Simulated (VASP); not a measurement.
# YIn (Pm-3m) in VASP: further runs, part 2 of 2

VASP 6.6.1. Earlier steps stand in the parts before.

### Step 3. Single point, PBEsol (cell relaxed at 1 GPa)

File INCAR:

```
  PREC = Accurate
  ENCUT = 520
  EDIFF = 1E-6
  ISMEAR = -1
  SIGMA = 0.1
  LREAL = F
  LASPH = T
  NELM = 80
  ALGO = Normal
  ISIF = 2
  LWAVE = F
  LCHARG = F
  GGA = PS
  NBANDS = 19
```

File KPOINTS:

```
regular mesh
0
Gamma
  12 12 12
```

File POSCAR:

```
YIn
1.0
    3.6893440986      0.0000000000      0.0000000000
    0.0000000000      3.6893440986      0.0000000000
    0.0000000000      0.0000000000      3.6893440986
Y In
1 1
Direct
    0.5000000000      0.5000000000      0.5000000000
    0.0000000000      0.0000000000      0.0000000000
```

Potentials or basis: VASP PAW PBE potentials, release 64 (Y_sv, In_d).

Launch:

```bash
> cat potpaw_PBE.64/Y_sv/POTCAR potpaw_PBE.64/In_d/POTCAR > POTCAR
> mpirun -np 1 vasp_std > vasp.out
```

OUTCAR:

```text
PREC = Accurate
   ENCUT = 520
   EDIFF = 1E-6
   ISMEAR = -1
   LREAL = F
   LASPH = T
   NELM = 80
   ISIF = 2
   GGA = PS

 ion  position               nearest neighbor table
   1  0.500  0.500  0.500-   2 3.20   2 3.20   2 3.20   2 3.20   2 3.20   2 3.20   2 3.20   2 3.20

   2  0.000  0.000  0.000-   1 3.20   1 3.20   1 3.20   1 3.20   1 3.20   1 3.20   1 3.20   1 3.20

  LATTYP: Found a simple cubic cell.
 ALAT       =     3.6893440986

  Lattice vectors:

 A1 = (   3.6893440986,   0.0000000000,   0.0000000000)
 A2 = (   0.0000000000,   3.6893440986,   0.0000000000)
 A3 = (   0.0000000000,   0.0000000000,   3.6893440986)

Analysis of symmetry for initial positions (statically):
=====================================================================
 Subroutine PRICEL returns:
 Original cell was already a primitive cell.

 Routine SETGRP: Setting up the symmetry group for a
 simple cubic supercell.

 Subroutine GETGRP returns: Found 48 space group operations
 (whereof 48 operations were pure point group operations)
 out of a pool of 48 trial point group operations.

[... 155 lines left out ...]
  ---------------------------------------------------
  ext. energy  EPLUGINS =         0.00000000
  ---------------------------------------------------
  free energy    TOTEN  =       -10.93216922 eV

  energy without entropy =      -10.89700846  energy(sigma->0) =      -10.91458884

 E-fermi :   6.3236     XC(G=0): -10.6407

 val. band max:        6.2814793149   @ k =   0.5000   0.4167   0.0000
 cond. band min:       6.3406703829   @ k =   0.4167   0.0000   0.0000
 fundamental gap:      0.0591910680
 Fermi energy:         6.3236063530

 k-point     1 :       0.0000    0.0000    0.0000
  band No.  band energies     occupation
      1     -36.4005      2.00000
      2     -16.3434      2.00000
      3     -16.3434      2.00000
      4     -16.3434      2.00000
      5      -8.1001      2.00000
      6      -8.1001      2.00000
[... 505 lines left out ...]
      6      -8.0348      2.00000
[... 11 lines left out ...]
     18      12.6586      0.00000
     19      13.0650      0.00000

 [... further k-points ...]
[... 5 lines left out ...]
  --------------------------------------------------------------------------------------
  -------------------------------------------------------------------------------------
  Total        0.2967531      0.2967531      0.2967531      0.0000000      0.0000000      0.0000000
  in kB        9.4680032      9.4680032      9.4680032      0.0000000      0.0000000      0.0000000
  external PRESSURE =       9.4680032 kB  Pullay stress =       0.0000000 kB

 VOLUME and BASIS-vectors are now :
 -----------------------------------------------------------------------------
  energy-cutoff  :      520.00
  volume of cell :       50.22
      direct lattice vectors                 reciprocal lattice vectors
     3.689344099  0.000000000  0.000000000     0.271050890  0.000000000  0.000000000
     0.000000000  3.689344099  0.000000000     0.000000000  0.271050890  0.000000000
     0.000000000  0.000000000  3.689344099     0.000000000  0.000000000  0.271050890

 POSITION                                       TOTAL-FORCE (eV/Angst)
 -----------------------------------------------------------------------------------
      1.84467      1.84467      1.84467         0.000000      0.000000      0.000000
      0.00000      0.00000      0.00000         0.000000      0.000000      0.000000
 -----------------------------------------------------------------------------------
    total drift:                               -0.000000      0.000000      0.000000

  FREE ENERGIE OF THE ION-ELECTRON SYSTEM (eV)
  ---------------------------------------------------
  free  energy   TOTEN  =       -10.9321692202 eV

  energy  without entropy=      -10.8970084581  energy(sigma->0) =      -10.91458884
```

stdout:

```text
POSCAR found type information on POSCAR Y In
 POSCAR found :  2 types and       2 ions
 scaLAPACK will be used
 -----------------------------------------------------------------------------
|                                                                             |
|                                                                             |
|     You enforced a specific xc type in the INCAR file but a different       |
|     I HOPE YOU KNOW WHAT YOU ARE DOING!                                     |
|                                                                             |
 -----------------------------------------------------------------------------

 LDA part: xc-table for (Slater+PW92), standard interpolation
 POSCAR, INCAR and KPOINTS ok, starting setup
 FFT: planning ... GRIDC
 FFT: planning ... GRID_SOFT
 FFT: planning ... GRID
 WAVECAR not read
 entering main loop
```

Wall time 55 s (1 thread of Intel Xeon Platinum 8488C (Sapphire Rapids), shared host); peak memory 0.23 GiB.

What came out:

| Item | Value |
| --- | --- |
| Free energy | -10.9322 eV |
| Pressure | 0.9 GPa |
| Band gap on the k mesh | none (metal or under the smearing width) |

Levels at points of the mesh, in eV from the Fermi level:
| k point | band 8 | band 9 | band 10 | band 11 | band 12 | band 13 | band 14 | band 15 | band 16 | band 17 |
| --- | --- | --- | --- | --- | --- | --- | --- | --- | --- | --- |
| (0.00, 0.00, 0.00) | -14.31 | -14.31 | -8.31 | -0.39 | -0.39 | 3.13 | 3.13 | 3.13 | 3.66 | 3.66 |
| (0.50, 0.00, 0.00) | -14.30 | -14.26 | -5.79 | -4.27 | 0.05 | 0.63 | 0.63 | 3.69 | 4.84 | 6.68 |
| (0.50, 0.50, 0.00) | -14.34 | -14.18 | -5.37 | -1.49 | -1.49 | -0.40 | 2.25 | 2.25 | 4.96 | 5.18 |
| (0.50, 0.50, 0.50) | -14.17 | -14.17 | -2.67 | -2.67 | -2.67 | -2.47 | 4.00 | 4.00 | 4.00 | 5.10 |

Caveat: the PAW data sets were made with another functional, which shifts forces and pressure a little.

### Step 4. Single point, PBEsol (cell and atoms relaxed by PAW)

File INCAR:

```
SYSTEM = YIn
PREC     = Accurate       ! precision mode
ENCUT    = 520            ! plane-wave cutoff, eV
EDIFF    = 1E-6           ! SCF threshold, eV
ISMEAR   = -1             ! smearing method
SIGMA    = 0.1            ! smearing width, eV
LREAL    = .False.        ! projectors in reciprocal space
LASPH    = .True.         ! aspherical terms in the spheres
NELM     = 100            ! most SCF steps
ALGO     = Normal         ! electronic algorithm
ISIF     = 2              ! what is computed and relaxed
LWAVE    = .False.        ! write WAVECAR
LCHARG   = .True.         ! write CHGCAR
GGA      = PS             ! functional
LELF     = .True.         ! ELF
LVHAR    = .True.       
NBANDS   = 19             ! bands
```

File KPOINTS:

```
regular mesh
0
Gamma
  12 12 12
  0 0 0
```

File POSCAR:

```
YIn
1.0
    3.7082130938      0.0000000000      0.0000000000
    0.0000000000      3.7082130938      0.0000000000
    0.0000000000      0.0000000000      3.7082130938
Y In
1 1
Direct
    0.5000000000      0.5000000000      0.5000000000
    0.0000000000      0.0000000000      0.0000000000
```

Potentials or basis: VASP PAW PBE potentials, release 64 (Y_sv, In_d).

Launch:

```bash
> cat potpaw_PBE.64/Y_sv/POTCAR potpaw_PBE.64/In_d/POTCAR > POTCAR
> mpirun -np 1 vasp_std > vasp.out
```

OUTCAR:

```text
SYSTEM = YIn
   PREC = Accurate
   ENCUT = 520
   EDIFF = 1E-6
   ISMEAR = -1
   LREAL = .False.
   LASPH = .True.
   NELM = 100
   ISIF = 2
   GGA = PS

 ion  position               nearest neighbor table
   1  0.500  0.500  0.500-   2 3.21   2 3.21   2 3.21   2 3.21   2 3.21   2 3.21   2 3.21   2 3.21

   2  0.000  0.000  0.000-   1 3.21   1 3.21   1 3.21   1 3.21   1 3.21   1 3.21   1 3.21   1 3.21

  LATTYP: Found a simple cubic cell.
 ALAT       =     3.7082130938

  Lattice vectors:

[... 191 lines left out ...]
      4     -16.5199      2.00000
      5      -8.2090      2.00000
      6      -8.2090      2.00000
[... 505 lines left out ...]
      6      -8.1480      2.00000
[... 11 lines left out ...]
     18      12.4180      0.00000
     19      12.8409      0.00000

 [... further k-points ...]
[... 5 lines left out ...]
  --------------------------------------------------------------------------------------
  -------------------------------------------------------------------------------------
  Total       -0.0149544     -0.0149544     -0.0149544      0.0000000     -0.0000000      0.0000000
  in kB       -0.4698772     -0.4698772     -0.4698772      0.0000000     -0.0000000      0.0000000
  external PRESSURE =      -0.4698772 kB  Pullay stress =       0.0000000 kB

 VOLUME and BASIS-vectors are now :
 -----------------------------------------------------------------------------
  energy-cutoff  :      520.00
  volume of cell :       50.99
      direct lattice vectors                 reciprocal lattice vectors
     3.708213094  0.000000000  0.000000000     0.269671665  0.000000000  0.000000000
     0.000000000  3.708213094  0.000000000     0.000000000  0.269671665  0.000000000
     0.000000000  0.000000000  3.708213094     0.000000000  0.000000000  0.269671665

 POSITION                                       TOTAL-FORCE (eV/Angst)
 -----------------------------------------------------------------------------------
      1.85411      1.85411      1.85411         0.000000      0.000000      0.000000
      0.00000      0.00000      0.00000         0.000000      0.000000      0.000000
 -----------------------------------------------------------------------------------
    total drift:                               -0.000000      0.000000      0.000000

  FREE ENERGIE OF THE ION-ELECTRON SYSTEM (eV)
  ---------------------------------------------------
  free  energy   TOTEN  =       -10.9344800636 eV

  energy  without entropy=      -10.8981229603  energy(sigma->0) =      -10.91630151
```

Wall time 44 s (1 thread of Intel Xeon Platinum 8488C (Sapphire Rapids), shared host); peak memory 0.23 GiB.

Results:

| Item | Value |
| --- | --- |
| Free energy | -10.9345 eV |
| Pressure | 0.0 GPa |
| Band gap on the k mesh | none (metal or under the smearing width) |

Caveat: the PAW data sets were made with another functional, which shifts forces and pressure a little.

### Step 5. Overview

```tsv
cell	gap on the mesh (eV)	pressure (GPa)
cell relaxed at 2 GPa	none	1.9
cell relaxed at 1 GPa	none	0.9
cell and atoms relaxed by PAW	none	0.0
```

Alike in all rows: task single point; level PBEsol; potentials or basis VASP PAW PBE potentials, release 64 (Y_sv, In_d); no spin polarisation; k mesh 12 × 12 × 12; cutoff (eV) 520; smearing fermi-dirac 0.1 eV.

Caveats: the PAW data sets were made with another functional, which shifts forces and pressure a little.

Total energies depend on the potentials used, so only differences within one code and one set of settings carry meaning.
